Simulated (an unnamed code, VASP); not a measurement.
# Ti32O65 (start site: O_i (6-fold void)): VASP beside the unnamed code

One calculation is typed for both programs; each brings its own data sets. How far apart do they land? Of the first pair: The structure shown is the start of the unnamed-code relaxation below; VASP solves that cell, so the two are compared at the walk's first step.

Program: the unnamed code. Level of theory: plane waves, with VASP 6.6.1 beside it; r2SCAN. Results are calculated unless marked as measured.

## 1. The structure

The cell holds 97 atoms: 32 Ti and 65 O. Its edges and angles: a = 9.092 Å, b = 11.028 Å, c = 9.789 Å, α = 90.0°, β = 90.0°, γ = 90.0°. It derives from TiO2 (TiO2 (Pbcn)). Nearest the centre at fractional (0.000, 0.309, 0.375): O97 at 0.05 Å, O34 at 1.95 Å, O67 at 1.96 Å, O69 at 1.99 Å, O40 at 2.01 Å, O36 at 2.01 Å, O73 at 2.02 Å, Ti17 at 2.28 Å.

## 2. The unnamed code: relaxation, r2SCAN

The unnamed code runs on its PAW soft_1 files.

The two programs are compared at the cell with which this relaxation starts, whose forces are those of its first step.

input.yaml

```yaml
crystal:
  lattice:
    - [9.09218302, 0.0, 0.0]
    - [0.0, 11.02768453, 0.0]
    - [0.0, 0.0, 9.78927108]
  atoms:
    - { symbol: Ti, position: [0.25, 0.33790859, 0.375] }
    - { symbol: Ti, position: [0.0, 0.41209141, 0.125] }
    - { symbol: Ti, position: [0.25, 0.16209141, 0.125] }
    - { symbol: Ti, position: [0.0, 0.08790859, 0.375] }
[... 1 atom line left out ...]
    - { symbol: O, position: [0.11443559, 0.44091888, 0.45958291] }
    - { symbol: O, position: [0.38556441, 0.44091888, 0.29041709] }
[... 4 atom lines left out ...]
    - { symbol: O, position: [0.13556441, 0.19091888, 0.45958291] }
[... 4 atom lines left out ...]
    - { symbol: O, position: [0.36443559, 0.30908112, 0.54041709] }
[... 1 atom line left out ...]
    - { symbol: O, position: [0.38556441, 0.44091888, 0.79041709] }
[... 3 atom lines left out ...]
    - { symbol: O, position: [0.38556441, 0.05908112, 0.54041709] }
[... 9 atom lines left out ...]
    - { symbol: O, position: [0.36443559, 0.69091888, 0.29041709] }
    - { symbol: O, position: [0.11443559, 0.55908112, 0.20958291] }
    - { symbol: O, position: [0.38556441, 0.55908112, 0.04041709] }
    - { symbol: O, position: [0.13556441, 0.69091888, 0.45958291] }
    - { symbol: Ti, position: [0.25, 0.83790859, 0.875] }
    - { symbol: Ti, position: [0.0, 0.91209141, 0.625] }
[... 1 atom line left out ...]
    - { symbol: Ti, position: [0.0, 0.58790859, 0.875] }
    - { symbol: O, position: [0.36443559, 0.80908112, 0.54041709] }
    - { symbol: O, position: [0.11443559, 0.94091888, 0.95958291] }
[... 1 atom line left out ...]
    - { symbol: O, position: [0.13556441, 0.80908112, 0.70958291] }
[... 1 atom line left out ...]
    - { symbol: O, position: [0.11443559, 0.55908112, 0.70958291] }
[... 1 atom line left out ...]
    - { symbol: O, position: [0.13556441, 0.69091888, 0.95958291] }
[... 1 atom line left out ...]
    - { symbol: Ti, position: [0.5, 0.41209141, 0.125] }
[... 3 atom lines left out ...]
    - { symbol: O, position: [0.61443559, 0.44091888, 0.45958291] }
[... 1 atom line left out ...]
    - { symbol: O, position: [0.63556441, 0.30908112, 0.20958291] }
[... 5 atom lines left out ...]
    - { symbol: Ti, position: [0.5, 0.41209141, 0.625] }
    - { symbol: Ti, position: [0.75, 0.16209141, 0.625] }
[... 1 atom line left out ...]
    - { symbol: O, position: [0.86443559, 0.30908112, 0.54041709] }
    - { symbol: O, position: [0.61443559, 0.44091888, 0.95958291] }
    - { symbol: O, position: [0.88556441, 0.44091888, 0.79041709] }
    - { symbol: O, position: [0.63556441, 0.30908112, 0.70958291] }
    - { symbol: O, position: [0.86443559, 0.19091888, 0.79041709] }
    - { symbol: O, position: [0.61443559, 0.05908112, 0.70958291] }
    - { symbol: O, position: [0.88556441, 0.05908112, 0.54041709] }
    - { symbol: O, position: [0.63556441, 0.19091888, 0.95958291] }
    - { symbol: Ti, position: [0.75, 0.83790859, 0.375] }
[... 1 atom line left out ...]
    - { symbol: Ti, position: [0.75, 0.66209141, 0.125] }
    - { symbol: Ti, position: [0.5, 0.58790859, 0.375] }
    - { symbol: O, position: [0.86443559, 0.80908112, 0.04041709] }
[... 1 atom line left out ...]
    - { symbol: O, position: [0.88556441, 0.94091888, 0.29041709] }
[... 3 atom lines left out ...]
    - { symbol: O, position: [0.88556441, 0.55908112, 0.04041709] }
[... 1 atom line left out ...]
    - { symbol: Ti, position: [0.75, 0.83790859, 0.875] }
[... 1 atom line left out ...]
    - { symbol: Ti, position: [0.75, 0.66209141, 0.625] }
[... 7 atom lines left out ...]
    - { symbol: O, position: [0.88556441, 0.55908112, 0.54041709] }
[... 1 atom line left out ...]
    - { symbol: O, position: [0.0, 0.308589, 0.375] }
  host:
    repeats: [2, 2, 2]
    atoms:
      - { symbol: Ti, position: [0.5, 0.67581718, 0.75] }
      - { symbol: Ti, position: [0.0, 0.82418282, 0.25] }
      # ... 10 more atoms of the perfect host
basis:
  ecutwfc: 500
  xc_grid: 2
hamiltonian:
  xc: r2scan
  pseudopotentials: { kind: paw, paw: { folder: soft_1 } }
kpoints:
  mp_grid: { grid: [1, 1, 1], shift: [0.25, 0.25, 0.25] }
magnetization:
  spin_polarized: true
  initial_magnetization: 2
  spin_locking: { lock_magnetization: hard }
scf:
  occupations: { method: fixed }
  max_iter: 60
output:
  forces: true
  charged_corrections:
    epsilon: [8.12, 6.56, 7.66]
    static_epsilon: [96.87, 32.6, 88.34]
    defect_position: [0.0, 0.308589, 0.375]
relax:
  f_tol: 0.02
  max_steps: 80
  random_displacement: { amplitude: 0.05, seed: 3315 }
checkpoint:
  write: "../q0_M2.relax.run"
  compress: false
  write_wavefunctions: true
  write_every: 100000
```

Started as:

```
$ dft run input.yaml --threads 32 --pin off --max-ram 56524MiB --backend cuda --events-out ev --progress --plain --runs-dir out --max-vram 78GiB
```

Numbers of over 12 decimals in the logs are rounded to 6 here.

The log of the run:

```text
Warning: This run holds its total moment fixed (magnetization.spin_locking.lock_magnetization: hard) and mixes its density by anderson or broyden (scf.mixing.algorithm, typed or taken by auto). Slabs with a fixed moment have converged under broyden above another state at the same moment, at the default mixing steps and at smaller ones, and under scf.lower_state_search: standard, light or off a state that such a mixer [...]
Engine: dft, aarch64-unknown-linux-gnu
Pseudopotentials: kind: paw
Pseudopotential: Ti, paw, valence charge 12, recommended cutoff 500 eV (meta_gga), soft_1/Ti.paw
Pseudopotential: O, paw, valence charge 6, recommended cutoff 500 eV (meta_gga), soft_1/O.paw
Functional definition: r2SCAN
  parameter k0 = 0.174
  parameter k1 = 0.065
  parameter a1 = 4.9479
  exchange = r2scan_x(k0 = k0, k1 = k1, a1 = a1)
  correlation = r2scan_c
[...]
Crystal: 97 atoms, lattice volume = 981.528 Å³
Basis set: ecut = 500 eV, 24899 PW (Γ), exchange–correlation on 144×162×144 points (8 copies of the dense FFT grid, shifted against one another)
Bands: 485, of which v1, the nominal top of the filled ones, is band 387 counted from 1 (386 counted from 0)
Symmetry: 1 space group operations
k-points: 1
Non-local potential: Ti, projectors of the file, l = 0: 3, l = 1: 2, l = 2: 3, l = 3: 1
Non-local potential: O, projectors of the file, l = 0: 2, l = 1: 2, l = 2: 1
PAW form: soft (Blöchl's): semilocal exchange-correlation on the pseudo side does not see the compensation charge
PAW frozen core: Ti, regenerated for the run's functional (the file was generated under x = pbe(κ = 0.804, μ = 0.219515), c = pbe(β = 0.066725))
PAW frozen core: O, regenerated for the run's functional (the file was generated under x = pbe(κ = 0.804, μ = 0.219515), c = pbe(β = 0.066725))
PAW one-centre angular grid: Ti, 590 points (default); XC on 160 Gauss nodes
PAW one-centre angular grid: O, 302 points (default); XC on 160 Gauss nodes
Initial density: superposition of atomic densities (chi_scale 0.1, normalization cell, long waves kept (reshape's long-wave potential 0.26 eV rms))
Starting moments: Σ|m| = 2 μB on 97 of 97 sites
Initial wavefunctions: pseudopotential atomic-orbital guess
[...]
Functional: x = r2scan, c = r2scan; τ floored in thin density (d = 2e-4 eV/Å³)
SCF iter   1: F=—  HF=-117242.043994 eV  |F-HF|=—  |Δ(HF+E_count)|=         —  Δρ=5.26e-2 (↑5.16e-2 ↓5.26e-2)  dr2=1.85e2  dr2_τ=3.26e0  dr2_m=1.37e-1  M=2.000 μB ∫|m|=2.037 μB  β_m=1.20  ethr=3.10e-3  ⟨swp⟩=3.0  Hψ=2652  notcnv=0  defer=160
preconditioner: auto → Resta (q_TF=auto, 2.622 Å⁻¹)  ε∞=7.2  [insulator: Δε(μ)=0.039 eV  Ē_g=10.842 eV  n_scr=286 (ndim 8)  ℏωp=27.0 eV  f_vac=0.000  ε∞_Penn≈7.2]
spin=Collinear: Resta preconditioning applied to the charge; magnetization (m = ρ↑ − ρ↓) channel mixes plain (no charge-response kernel on spin).
SCF iter   2: F=—  HF=-117236.219990 eV  |F-HF|=—  |Δ(HF+E_count)|=    5.82e0  Δρ=3.84e-2 (↑3.84e-2 ↓2.77e-2)  dr2=3.35e1  dr2_τ=1.35e0  dr2_m=1.33e0  M=2.000 μB ∫|m|=2.285 μB  β_m=1.20  ethr=3.10e-3  ⟨swp⟩=3.5  Hψ=1966  notcnv=0  defer=179  κ⁻¹=1.0e0(r=1)
[...]
SCF iter  15: F=-117239.015354 eV  HF=-117239.015353 eV  |F-HF|=1.09e-6  |Δ(HF+E_count)|=   5.61e-6  Δρ=1.35e-5 (↑1.30e-5 ↓1.35e-5)  dr2=4.11e-6  dr2_τ=8.92e-8  dr2_m=4.58e-8  M=2.000 μB ∫|m|=2.498 μB  ethr=1.29e-9  ⟨swp⟩=4.0  Hψ=2657  notcnv=0
SCF 1 converged in 15 iterations: F = -117239.015354 eV  dr2 = 4.11e-6
  greatest PAW one-centre occupation: 1.000 electrons in one spin orbital (limit 2), on the Ti atom at site 24 (counted from 0), in its partial waves of l = 1
relax step   1: F+E_penalty+E_count = -117239.01535441 eV  Δ(F+E_penalty+E_count) = +0.000e0 eV  max|allowed force component| = 3.310e0 eV/Å  Δτ_max = 0.0000 Å  (15 SCF iters, dr2 threshold 1.00e-5 eV, accepted)
[...]
relax step   6: F+E_penalty+E_count = -117243.29241191 eV  Δ(F+E_penalty+E_count) = -4.555e-2 eV  max|allowed force component| = 4.077e-1 eV/Å  Δτ_max = 0.1950 Å  (9 SCF iters, dr2 threshold 2.08e-5 eV, accepted)
[...]
relax step  11: F+E_penalty+E_count = -117243.44316674 eV  Δ(F+E_penalty+E_count) = +1.316e-2 eV  max|allowed force component| = 6.460e-1 eV/Å  Δτ_max = 0.2000 Å  (8 SCF iters, dr2 threshold 1.00e-4 eV, rejected (line search))
[...]
relax step  16: F+E_penalty+E_count = -117243.51363075 eV  Δ(F+E_penalty+E_count) = +4.509e-3 eV  max|allowed force component| = 3.677e-1 eV/Å  Δτ_max = 0.1982 Å  (10 SCF iters, dr2 threshold 1.29e-5 eV, rejected (line search))
[...]
relax step  21: F+E_penalty+E_count = -117243.61029400 eV  Δ(F+E_penalty+E_count) = -4.879e-2 eV  max|allowed force component| = 2.510e-1 eV/Å  Δτ_max = 0.0975 Å  (13 SCF iters, accepted)
[...]
relax step  26: F+E_penalty+E_count = -117243.65173252 eV  Δ(F+E_penalty+E_count) = -3.973e-3 eV  max|allowed force component| = 2.434e-2 eV/Å  Δτ_max = 0.0299 Å  (9 SCF iters, dr2 threshold 9.90e-7 eV, accepted)
[...]
SCF 29 converged in 2 iterations: F = -117243.652206 eV  dr2 = 5.00e-8
[...]
- { symbol: Ti, position: [0.00127416, 0.586322, 0.875877] }
    - { symbol: O, position: [0.365524, 0.808847, 0.541085] }
    - { symbol: O, position: [0.115092, 0.940889, 0.960904] }
    - { symbol: O, position: [0.385965, 0.939949, 0.790610] }
    - { symbol: O, position: [0.136369, 0.808808, 0.711054] }
    - { symbol: O, position: [0.365172, 0.690826, 0.791836] }
    - { symbol: O, position: [0.116212, 0.558490, 0.711066] }
    - { symbol: O, position: [0.386801, 0.559340, 0.541591] }
    - { symbol: O, position: [0.135443, 0.690249, 0.961053] }
    - { symbol: Ti, position: [0.750213, 0.336421, 0.375641] }
    - { symbol: Ti, position: [0.500935, 0.411989, 0.125289] }
    - { symbol: Ti, position: [0.743066, 0.158380, 0.118680] }
    - { symbol: Ti, position: [0.500319, 0.087024, 0.377370] }
    - { symbol: O, position: [0.862633, 0.307180, 0.040560] }
    - { symbol: O, position: [0.616779, 0.439904, 0.460565] }
    - { symbol: O, position: [0.861332, 0.466884, 0.290133] }
    - { symbol: O, position: [0.637706, 0.308720, 0.209489] }
    - { symbol: O, position: [0.838517, 0.166765, 0.297207] }
    - { symbol: O, position: [0.609021, 0.057017, 0.207388] }
    - { symbol: O, position: [0.885204, 0.057882, 0.040435] }
    - { symbol: O, position: [0.631270, 0.192296, 0.464142] }
    - { symbol: Ti, position: [0.751404, 0.338795, 0.874949] }
    - { symbol: Ti, position: [0.500804, 0.411810, 0.626107] }
    - { symbol: Ti, position: [0.749832, 0.161970, 0.626746] }
    - { symbol: Ti, position: [0.497524, 0.086082, 0.873002] }
    - { symbol: O, position: [0.864832, 0.308689, 0.541028] }
    - { symbol: O, position: [0.616066, 0.441752, 0.960554] }
    - { symbol: O, position: [0.886092, 0.440746, 0.789946] }
    - { symbol: O, position: [0.636275, 0.308959, 0.710578] }
    - { symbol: O, position: [0.865031, 0.190947, 0.791566] }
    - { symbol: O, position: [0.615274, 0.057670, 0.710019] }
    - { symbol: O, position: [0.886759, 0.058943, 0.543786] }
    - { symbol: O, position: [0.633706, 0.189981, 0.956761] }
    - { symbol: Ti, position: [0.751106, 0.837937, 0.375870] }
    - { symbol: Ti, position: [0.500350, 0.910518, 0.125839] }
    - { symbol: Ti, position: [0.750252, 0.661165, 0.126505] }
    - { symbol: Ti, position: [0.500155, 0.587893, 0.376002] }
[...]
- { symbol: Ti, position: [0.750420, 0.837013, 0.876160] }
    - { symbol: Ti, position: [0.501015, 0.911313, 0.625209] }
    - { symbol: Ti, position: [0.750142, 0.662003, 0.626868] }
    - { symbol: Ti, position: [0.500326, 0.587046, 0.876347] }
[...]
- { symbol: O, position: [0.615092, 0.939423, 0.960398] }
    - { symbol: O, position: [0.886317, 0.940270, 0.791667] }
    - { symbol: O, position: [0.636354, 0.808243, 0.710558] }
    - { symbol: O, position: [0.865043, 0.690138, 0.792165] }
    - { symbol: O, position: [0.614859, 0.558788, 0.711064] }
    - { symbol: O, position: [0.887979, 0.560617, 0.543526] }
    - { symbol: O, position: [0.636297, 0.690371, 0.961386] }
    - { symbol: O, position: [-0.023627, 0.306185, 0.289401] }
```

Elapsed: 42 s, on 1 × NVIDIA GB200 (shared by up to 2 runs) with 32 threads of Arm Neoverse V2, shared host; peak memory 2.9 GiB.

The column dr2 measures how far the density is from self-consistency, as an energy; F and HF (Harris–Foulkes) agree once it is small.

## 3. VASP: single point, r2SCAN, start cell, pair 1

The same cell, functional and mesh now go to VASP, with its own data sets.

Lines of VASP's logs that name or quote its potential files are left out.

INCAR

```
SYSTEM = Ti32O65
PREC = Accurate
ENCUT = 580
EDIFF = 1E-06
NELM = 200
ISMEAR = 0
SIGMA = 0.01
LREAL = Auto
ALGO = Normal
METAGGA = R2SCAN
LASPH = .TRUE.
NBANDS = 454
ISPIN = 2
MAGMOM = -0.01 -0.02 0 -0.01 -0 -0 0 -0 -0 -0 -0 -0 0 -0 -0 0 -0 0 -0 -0 -0 0 0 -0 0 0 -0 -0 -0 0 -0 -0 0.03 0.01 0 0.28 0 -0 0 0.01 -0 0 -0 0 0 0 0 -0 0 -0 0 0 0 0 0 0 0 0 0 0 0 0 0 0 -0 0.01 0.28 0 0.31 0.02 -0 0.01 0.01 0 0 0 0 0 0 0 0 0 0.01 0 0.02 0.01 0 0 0 -0 0 0 0 0 0 -0 0.9
LMAXMIX = 4
LORBIT = 11
LWAVE = .FALSE.
LCHARG = .FALSE.
ISIF = 2
ISYM = 0
NUPDOWN = 2
GGA_COMPAT = .FALSE.
LMIXTAU = .TRUE.
```

POSCAR

```
Ti32O65
1.0
    9.0921830200      0.0000000000      0.0000000000
    0.0000000000     11.0276845349      0.0000000000
    0.0000000000      0.0000000000      9.7892710761
Ti O
32 65
Direct
    0.2544991665      0.3356934076      0.3765488739
    0.9969000844      0.4129050832      0.1291179895
    0.2465789563      0.1609944494      0.1211967664
    0.0034653944      0.0858704288      0.3717662910
[... 1 atom line left out ...]
    0.9981415904      0.4095676645      0.6288763435
    0.2512450525      0.1583613491      0.6223365307
[... 4 atom lines left out ...]
    0.0002325074      0.5920824067      0.3769834313
[... 4 atom lines left out ...]
    0.7510543931      0.3340373936      0.3725279412
[... 1 atom line left out ...]
    0.7466503902      0.1586973217      0.1263378029
[... 3 atom lines left out ...]
    0.7465792302      0.1655541555      0.6258815342
[... 9 atom lines left out ...]
    0.3658162174      0.3060190006      0.0439589421
    0.1091738912      0.4412917312      0.4581586275
    0.3811764449      0.4436212320      0.2899574420
    0.1313267669      0.3061993648      0.2093410208
    0.3605673129      0.1939734487      0.2915743141
    0.1113254097      0.0593301339      0.2137857848
[... 1 atom line left out ...]
    0.1409231421      0.1901533358      0.4588261950
    0.3670692718      0.3051675979      0.5412343737
    0.1183754218      0.4402230572      0.9561068365
[... 1 atom line left out ...]
    0.1389352807      0.3116190882      0.7124310836
[... 1 atom line left out ...]
    0.1100676260      0.0564756815      0.7085757403
[... 1 atom line left out ...]
    0.1343533228      0.1865946558      0.9585373545
[... 1 atom line left out ...]
    0.1177425705      0.9422782241      0.4558001270
[... 3 atom lines left out ...]
    0.1149057380      0.5618921162      0.2135665652
[... 1 atom line left out ...]
    0.1379909530      0.6925371302      0.4637882601
[... 5 atom lines left out ...]
    0.1129999251      0.5632457095      0.7110997281
    0.3801507286      0.5596541124      0.5397939192
[... 1 atom line left out ...]
    0.8679112577      0.3112706017      0.0435128414
    0.6165211355      0.4373075766      0.4619883304
    0.8843509840      0.4368608827      0.2884371041
    0.6330446701      0.3121296215      0.2066135450
    0.8632964144      0.1877514716      0.2939151422
    0.6195866260      0.0580828186      0.2109735223
    0.8816616408      0.0596030833      0.0368670964
    0.6350256025      0.1932581580      0.4552362444
    0.8659819081      0.3047880078      0.5396195446
[... 1 atom line left out ...]
    0.8896810570      0.4438451231      0.7896409181
    0.6321790914      0.3113390657      0.7064634278
    0.8623367988      0.1939843304      0.7936363126
[... 1 atom line left out ...]
    0.8851423231      0.0547230017      0.5390636299
[... 3 atom lines left out ...]
    0.8899461199      0.9400210867      0.2875011815
[... 1 atom line left out ...]
    0.8655371304      0.6879536657      0.2866910088
[... 1 atom line left out ...]
    0.8878425547      0.5598486228      0.0358494516
[... 7 atom lines left out ...]
    0.8858553531      0.5633030198      0.5422597820
[... 1 atom line left out ...]
    0.0020347149      0.3084318371      0.3702581093
```

KPOINTS

```
Points of the shifted mesh
1
Reciprocal
 0.2500000000  0.2500000000  0.2500000000 1
```

The projector-augmented-wave data sets are Ti_sv and O (PBE family, release 64).

Started as:

```
$ export OMP_NUM_THREADS=4
$ mpirun -np 1 vasp_std
```

The log of the run:

```text
[banner, memory and clock lines left out]
running    1 mpi-ranks, on    1 nodes
[...]
Offloading initialized ...    1 GPUs detected
[...]
|                                                                             |
|               ----> ADVICE to this user running VASP <----                  |
|                                                                             |
|     You enforced a specific xc type in the INCAR file but a different       |
|     [... a line on the potential file left out ...]
|     I HOPE YOU KNOW WHAT YOU ARE DOING!                                     |
|                                                                             |

 LDA part: xc-table for (None), standard interpolation
 POSCAR, INCAR and KPOINTS ok, starting setup
[...]
entering main loop
       N       E                     dE             d eps       ncg     rms          rms(c)
DAV:   1     0.143588065128E+05    0.14359E+05   -0.40029E+05  1816   0.226E+03
DAV:   2     0.203467268988E+04   -0.12324E+05   -0.11865E+05  1816   0.717E+02
DAV:   3    -0.121774682619E+04   -0.32524E+04   -0.31278E+04  2176   0.310E+02
DAV:   4    -0.159500626286E+04   -0.37726E+03   -0.37539E+03  2520   0.111E+02
[...]
DAV:  18    -0.111438042504E+04   -0.32981E-05   -0.61670E-06  1856   0.723E-03    0.553E-03
DAV:  19    -0.111438042797E+04   -0.29286E-05   -0.27496E-06  1336   0.429E-03    0.226E-03
DAV:  20    -0.111438042796E+04    0.13817E-07   -0.10340E-06  1248   0.277E-03
   1 F= -.11143804E+04 E0= -.11143804E+04  d E =-.138790E-13  mag=     2.0000
```

Parts of OUTCAR (step 3):

```text
  FREE ENERGIE OF THE ION-ELECTRON SYSTEM (eV)
  ---------------------------------------------------
  free  energy   TOTEN  =     -1114.3804279575 eV

  energy  without entropy=    -1114.3804279575  energy(sigma->0) =    -1114.38042796

 magnetization (x)
# of ion       s       p       d       tot
------------------------------------------
    1       -0.001  -0.002  -0.026  -0.029
    2       -0.000  -0.001  -0.001  -0.002
    3       -0.000   0.000  -0.031  -0.031
    4       -0.002  -0.002  -0.032  -0.036
    5       -0.000   0.000   0.000   0.000
    6       -0.000  -0.001   0.002   0.001
    7        0.001   0.002   0.006   0.009
    8       -0.000  -0.000  -0.001  -0.002
    9        0.000   0.000  -0.001  -0.001
   10       -0.000  -0.000  -0.001  -0.002
   11       -0.000  -0.000  -0.000  -0.000
   12       -0.000  -0.000   0.004   0.004
   13       -0.000   0.000  -0.000  -0.000
[...]
--------------------------------------------------
tot          0.051   1.876  -0.131   1.796
```

The magnetic state follows from one typed start and may not be the lowest.

(Continued in part 2 of 2.)

[Lines on the potential files, build, host, timing and source positions are cut from VASP's logs without a mark.]

[Logs are printed without paths, hosts, clocks, repeated set-up lines and the standing remarks that a program may print on its own settings, such as how far it seeks lower states.]

[Hosts, paths, dates, database ids (printed as entryN), source tags and the programs' standing remarks are cut or masked in the printed files.]

[VASP runs that did not converge can be left out without a line of their own.]
